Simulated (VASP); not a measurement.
# Co2Si with LDA: from relaxation to properties, part 4 of 8

Aim: relax Co2Si, then compute properties on the relaxed cell. The start is a cell from a database of measured crystal structures.

VASP 6.6.1; LDA, spin-polarised from a ferromagnetic start; plane waves and PAW (Co, Si).

So far. Step 3 (Second relaxation): It ends with a largest force of 0.009 eV/Å and a pressure of 0.13 GPa. Step 4 (Density, ELF and potential (LDA)): In this run the pressure is 0.33 GPa, with stress components up to 0.35 GPa and forces up to 0.009 eV/Å, so either the cell is not fully relaxed at these settings or the loop stopped before the stress settled.

**5. Band structure (LDA)**

Levels along the symmetry lines show where the bands peak and cross; KPOINTS_OPT computes them in the converged potential.

INCAR

```
SYSTEM = Co2Si
PREC = Accurate
ENCUT = 400
EDIFF = 1E-06
NELM = 100
ISMEAR = 1
SIGMA = 0.2
LREAL = .FALSE.
ALGO = Normal
GGA = CA
NBANDS = 88
ISPIN = 2
MAGMOM = 2 2 2 2 2 2 2 2 0 0 0 0
LASPH = .TRUE.
LMAXMIX = 4
LORBIT = 11
LWAVE = .FALSE.
LCHARG = .FALSE.
KPAR = 8
```

POSCAR

```
Co2Si
1.0
    4.7585978394      0.0000000000      0.0000000000
    0.0000000000      3.6340139510      0.0000000000
    0.0000000000      0.0000000000      6.9083654600
Co Si
8 4
Direct
    0.9612816497      0.7500000000      0.2190710225
    0.0387183503      0.2500000000      0.7809289775
    0.5387183503      0.2500000000      0.7190710225
    0.4612816497      0.7500000000      0.2809289775
    0.8269580259      0.7500000000      0.5652619719
    0.1730419741      0.2500000000      0.4347380281
    0.6730419741      0.2500000000      0.0652619719
    0.3269580259      0.7500000000      0.9347380281
    0.3003515370      0.7500000000      0.6051071755
    0.6996484630      0.2500000000      0.3948928245
    0.1996484630      0.2500000000      0.1051071755
    0.8003515370      0.7500000000      0.8948928245
```

KPOINTS

```
Automatic mesh
0
Gamma
6 7 4
0 0 0
```

KPOINTS_OPT

```
Line mode
12
Line-mode
Reciprocal
  0.00000000   0.00000000   0.00000000 GAMMA
  0.00000000  -0.50000000   0.00000000 X

  0.00000000  -0.50000000   0.00000000 X
 -0.50000000  -0.50000000   0.00000000 S

 -0.50000000  -0.50000000   0.00000000 S
 -0.50000000   0.00000000   0.00000000 Y

 -0.50000000   0.00000000   0.00000000 Y
  0.00000000   0.00000000   0.00000000 GAMMA

  0.00000000   0.00000000   0.00000000 GAMMA
  0.00000000   0.00000000  -0.50000000 Z

  0.00000000   0.00000000  -0.50000000 Z
  0.00000000  -0.50000000  -0.50000000 U

  0.00000000  -0.50000000  -0.50000000 U
 -0.50000000  -0.50000000  -0.50000000 R

 -0.50000000  -0.50000000  -0.50000000 R
 -0.50000000   0.00000000  -0.50000000 T

 -0.50000000   0.00000000  -0.50000000 T
  0.00000000   0.00000000  -0.50000000 Z

 -0.50000000   0.00000000   0.00000000 Y
 -0.50000000   0.00000000  -0.50000000 T

  0.00000000  -0.50000000  -0.50000000 U
  0.00000000  -0.50000000   0.00000000 X

 -0.50000000  -0.50000000   0.00000000 S
 -0.50000000  -0.50000000  -0.50000000 R
```

PAW data sets: Co and Si (LDA family, release 64).

Run with:

```console
$ mpirun -np 8 vasp_std
```

Log:

```text
[... set-up lines as in an earlier step ...]
 entering main loop
       N       E                     dE             d eps       ncg     rms          rms(c)
DAV:   1     0.633735890031E+03    0.63374E+03   -0.26870E+04 16896   0.104E+03
DAV:   2    -0.222498647711E+02   -0.65599E+03   -0.58940E+03 16896   0.271E+02
DAV:   3    -0.102741581466E+03   -0.80492E+02   -0.68778E+02 17800   0.107E+02
DAV:   4    -0.106226581718E+03   -0.34850E+01   -0.34409E+01 19432   0.250E+01
DAV:   5    -0.106317100067E+03   -0.90518E-01   -0.90477E-01 22720   0.315E+00    0.415E+01
DAV:   6    -0.107339140482E+03   -0.10220E+01   -0.55347E+01 21208   0.875E+01    0.302E+01
DAV:   7    -0.992714113128E+02    0.80677E+01   -0.36699E+01 20368   0.782E+01    0.247E+01
DAV:   8    -0.991025524341E+02    0.16886E+00   -0.15976E+01 21168   0.632E+01    0.211E+01
DAV:   9    -0.961455872133E+02    0.29570E+01   -0.37916E+00 22080   0.286E+01    0.444E+00
DAV:  10    -0.961479712089E+02   -0.23840E-02   -0.79872E-01 21112   0.483E+00    0.230E+00
DAV:  11    -0.961319758177E+02    0.15995E-01   -0.60995E-02 22472   0.194E+00    0.110E+00
DAV:  12    -0.961298743406E+02    0.21015E-02   -0.89116E-03 21664   0.599E-01    0.323E-01
DAV:  13    -0.961302195295E+02   -0.34519E-03   -0.10705E-03 22152   0.197E-01    0.260E-01
DAV:  14    -0.961304328423E+02   -0.21331E-03   -0.21037E-04 24848   0.102E-01    0.155E-01
DAV:  15    -0.961307515658E+02   -0.31872E-03   -0.27718E-04 23920   0.144E-01    0.123E-01
DAV:  16    -0.961308919018E+02   -0.14034E-03   -0.13632E-04 24208   0.716E-02    0.933E-02
DAV:  17    -0.961310515455E+02   -0.15964E-03   -0.10489E-04 22968   0.961E-02    0.761E-02
DAV:  18    -0.961311580538E+02   -0.10651E-03   -0.13635E-04 22960   0.953E-02    0.566E-02
DAV:  19    -0.961312873883E+02   -0.12933E-03   -0.38075E-04 21392   0.182E-01    0.310E-02
DAV:  20    -0.961313468483E+02   -0.59460E-04   -0.27795E-04 24152   0.117E-01    0.229E-02
DAV:  21    -0.961313769953E+02   -0.30147E-04   -0.12025E-04 24072   0.825E-02    0.169E-02
DAV:  22    -0.961313962629E+02   -0.19268E-04   -0.14892E-04 21736   0.112E-01    0.112E-02
DAV:  23    -0.961314043845E+02   -0.81216E-05   -0.57670E-05 22392   0.340E-02    0.790E-03
DAV:  24    -0.961314073324E+02   -0.29479E-05   -0.29716E-05 21224   0.532E-02    0.526E-03
DAV:  25    -0.961314085051E+02   -0.11727E-05   -0.11676E-05 22216   0.174E-02    0.285E-03
DAV:  26    -0.961314086547E+02   -0.14957E-06   -0.24979E-06  9672   0.136E-02
   1 F= -.96131409E+02 E0= -.96126022E+02  d E =-.161585E-01  mag=    -0.0007
 Start KPOINTS_OPT (optional k-point list driver)
k-point batch [1-48\144]
       N       E                     dE             ncg
DAV:   1     0.734143252930E+05   -0.49433E+04    16896
DAV:   2     0.427661958363E+05   -0.30648E+05    16896
DAV:   3     0.390567394490E+05   -0.37095E+04    17976
DAV:   4     0.389015902846E+05   -0.15515E+03    19296
DAV:   5     0.388971463211E+05   -0.44440E+01    24848
DAV:   6     0.388970951313E+05   -0.51190E-01    25176
DAV:   7     0.388970943631E+05   -0.76819E-03    24928
DAV:   8     0.388970943479E+05   -0.15216E-04    19792
DAV:   9     0.388970943470E+05   -0.88554E-06    13368
[...]
k-point batch [97-144\144]
       N       E                     dE             ncg
DAV:   1     0.733845313951E+05   -0.20127E+05    16904
DAV:   2     0.427748337698E+05   -0.30610E+05    16896
DAV:   3     0.390607424865E+05   -0.37141E+04    17944
DAV:   4     0.389061166174E+05   -0.15463E+03    19448
DAV:   5     0.389016832133E+05   -0.44334E+01    25080
DAV:   6     0.389016319442E+05   -0.51269E-01    25016
DAV:   7     0.389016311896E+05   -0.75455E-03    25144
DAV:   8     0.389016311745E+05   -0.15177E-04    19712
DAV:   9     0.389016311737E+05   -0.79031E-06    13392
```

Run time: 3.4 min. Hardware: 8 MPI ranks of AMD EPYC 9R45, shared host; peak memory 7 GiB; 27 min of CPU time.

From OUTCAR (step 5):

```text
   k-points           NKPTS =     48   k-points in BZ     NKDIM =     48   number of bands    NBANDS=     88

   NELECT =      88.0000    total number of electrons

 E-fermi :  12.4490

 spin component 1
 k-point     1 :       0.0000    0.0000    0.0000
  band No.  band energies     occupation
    ...
     40      12.0432      1.00728
     41      12.0817      1.01307
     42      12.0996      1.01655
     43      12.2584      1.01951
     44      12.3955      0.71779
     45      12.5029      0.28087
     46      12.5250      0.20284
     47      12.9574     -0.00096
     48      13.4960     -0.00000
     49      14.2565     -0.00000
    ...

 k-point     2 :       0.1667    0.0000    0.0000
  band No.  band energies     occupation
    ...
     40      11.9112      1.00048
     41      11.9882      1.00266
     42      12.2107      1.03528
     43      12.2441      1.02750
     44      12.3306      0.91635
     45      12.5197      0.22051
     46      12.7457     -0.02838
     47      12.9359     -0.00154
     48      13.8894     -0.00000
     49      14.8495     -0.00000
    ...

  Total        0.2304353      0.2567088      0.2433140     -0.0000000      0.0000000      0.0000000
  in kB        3.0904284      3.4427888      3.2631478     -0.0000000      0.0000000      0.0000000
  external PRESSURE =       3.2654550 kB  Pullay stress =       0.0000000 kB

 POSITION                                       TOTAL-FORCE (eV/Angst)
 -----------------------------------------------------------------------------------
      4.57435      2.72551      1.51342        -0.001816      0.000000      0.003839
      0.18425      0.90850      5.39494         0.001816     -0.000000     -0.003839
      2.56354      0.90850      4.96761         0.001816     -0.000000      0.003839
      2.19505      2.72551      1.94076        -0.001816      0.000000     -0.003839
      3.93516      2.72551      3.90504         0.002127      0.000000     -0.000521
      0.82344      0.90850      3.00333        -0.002127     -0.000000      0.000521
      3.20274      0.90850      0.45085        -0.002127      0.000000     -0.000521
      1.55586      2.72551      6.45751         0.002127      0.000000      0.000521
      1.42925      2.72551      4.18030         0.008484      0.000000     -0.001432
      3.32935      0.90850      2.72806        -0.008484      0.000000      0.001432
      0.95005      0.90850      0.72612        -0.008484      0.000000     -0.001432
      3.80855      2.72551      6.18225         0.008484     -0.000000      0.001432
 -----------------------------------------------------------------------------------
    total drift:                                0.000000      0.000000      0.000000

  FREE ENERGIE OF THE ION-ELECTRON SYSTEM (eV)
  ---------------------------------------------------
  free  energy   TOTEN  =       -96.1314086547 eV

  energy  without entropy=      -96.1152501510  energy(sigma->0) =      -96.12602249

 magnetization (x)
# of ion       s       p       d       tot
------------------------------------------
    1       -0.000   0.000  -0.000  -0.000
    2       -0.000   0.000  -0.000  -0.000
    3       -0.000   0.000  -0.000  -0.000
    4       -0.000   0.000  -0.000  -0.000
    5        0.000   0.000  -0.000  -0.000
    6        0.000   0.000  -0.000  -0.000
    7        0.000   0.000  -0.000  -0.000
    8        0.000   0.000  -0.000  -0.000
    9       -0.000   0.000   0.000   0.000
   10       -0.000   0.000   0.000   0.000
   11       -0.000   0.000   0.000   0.000
   12       -0.000   0.000   0.000   0.000
--------------------------------------------------
tot          0.000   0.000  -0.001  -0.001

[... 9 parts as in an earlier step ...]

[... 12 further parts left out ...]
```

This step gave:

```
bands    : 88
pressure : 0.3265 GPa
```

Both spin channels agree. The electronic bands at the labelled points (eV, zero at the Fermi level; # counts the bands kept):

```
          point    #39    #40    #41    #42    #43    #44   #45   #46
              Γ  -0.37  -0.35  -0.19  -0.05   0.05   0.08  0.51  1.05
0.45 of the way  -0.66  -0.34  -0.27   0.00   0.02   0.48  0.51  1.04
              X  -0.85  -0.85  -0.44  -0.44   0.07   0.07  0.11  0.11
0.55 of the way  -0.68  -0.68  -0.42  -0.42   0.14   0.14  0.20  0.20
              S  -0.49  -0.49  -0.49  -0.49   0.32   0.32  0.32  0.32
0.55 of the way  -0.41  -0.41  -0.28  -0.28   0.06   0.06  0.99  0.99
              Y  -0.24  -0.24  -0.23  -0.23   0.06   0.06  2.38  2.38
0.55 of the way  -0.53  -0.27  -0.17  -0.09   0.07   0.18  0.75  1.79
              Γ  -0.37  -0.35  -0.19  -0.05   0.05   0.08  0.51  1.05
0.55 of the way  -0.38  -0.28  -0.13   0.03   0.04   0.26  0.51  0.92
              Z  -0.15  -0.15  -0.03  -0.03   0.03   0.03  0.70  0.70
0.55 of the way  -0.51  -0.51  -0.22  -0.22   0.25   0.25  0.50  0.50
              U  -0.82  -0.82  -0.35  -0.35   0.04   0.04  0.56  0.56
0.45 of the way  -0.83  -0.83  -0.28  -0.28   0.04   0.04  0.50  0.50
              R  -0.62  -0.62  -0.62  -0.62   0.36   0.36  0.36  0.36
0.55 of the way  -0.52  -0.52  -0.26  -0.26   0.70   0.70  1.15  1.15
              T  -0.33  -0.33   0.07   0.07   0.62   0.62  1.17  1.17
0.55 of the way  -0.21  -0.21   0.05   0.05   0.31   0.31  1.10  1.10
              Z  -0.15  -0.15  -0.03  -0.03   0.03   0.03  0.70  0.70
      jump to Y  -0.24  -0.24  -0.23  -0.23   0.06   0.06  2.38  2.38
0.45 of the way  -0.30  -0.30   0.02   0.02   0.07   0.07  2.26  2.26
              T  -0.33  -0.33   0.07   0.07   0.62   0.62  1.17  1.17
      jump to U  -0.82  -0.82  -0.35  -0.35   0.04   0.04  0.56  0.56
0.45 of the way  -0.83  -0.83  -0.41  -0.41  -0.01  -0.01  0.35  0.35
              X  -0.85  -0.85  -0.44  -0.44   0.07   0.07  0.11  0.11
      jump to S  -0.49  -0.49  -0.49  -0.49   0.32   0.32  0.32  0.32
```

Of the projections kept (Co, Si), the largest for each band there; the rest of the weight can lie on other orbitals:

```
point      #39      #40      #41      #42      #43      #44      #45      #46
    Γ  Co 0.97  Co 1.00  Co 0.97  Co 1.00  Co 1.00  Co 1.00  Co 0.97  Co 0.96
    X  Co 0.99  Co 0.99  Co 0.99  Co 0.99  Co 1.00  Co 1.00  Co 0.99  Co 0.99
    S  Co 1.00  Co 1.00  Co 1.00  Co 1.00  Co 0.97  Co 0.97  Co 0.97  Co 0.97
    Y  Co 0.99  Co 0.99  Co 0.99  Co 0.99  Co 1.00  Co 1.00  Co 0.85  Co 0.85
    Γ  Co 0.97  Co 1.00  Co 0.97  Co 1.00  Co 1.00  Co 1.00  Co 0.97  Co 0.96
    Z  Co 0.98  Co 0.98  Co 0.99  Co 0.99  Co 0.96  Co 0.96  Co 0.96  Co 0.96
```

At the settings of the relaxation, from a rebuilt basis or a loop that stopped before the stress settled, the cell is under a pressure of 0.3 GPa.

(Part 4 of 8 ends here.)

[Lines on the potential files, build, host, timing and source positions are cut from VASP's logs without a mark.]

[Logs are printed without paths, hosts, clocks, repeated set-up lines and the standing remarks that a program may print on its own settings, such as how far it seeks lower states.]

[Hosts, paths, dates, database ids (printed as entryN), source tags and the programs' standing remarks are cut or masked in the printed files.]

[A measured line is paired with the nearest computed mode of its activity, which favours agreement.]

[In band tables of VASP the shares of atoms and orbitals are scaled to a sum of 1 inside the atoms' spheres.]
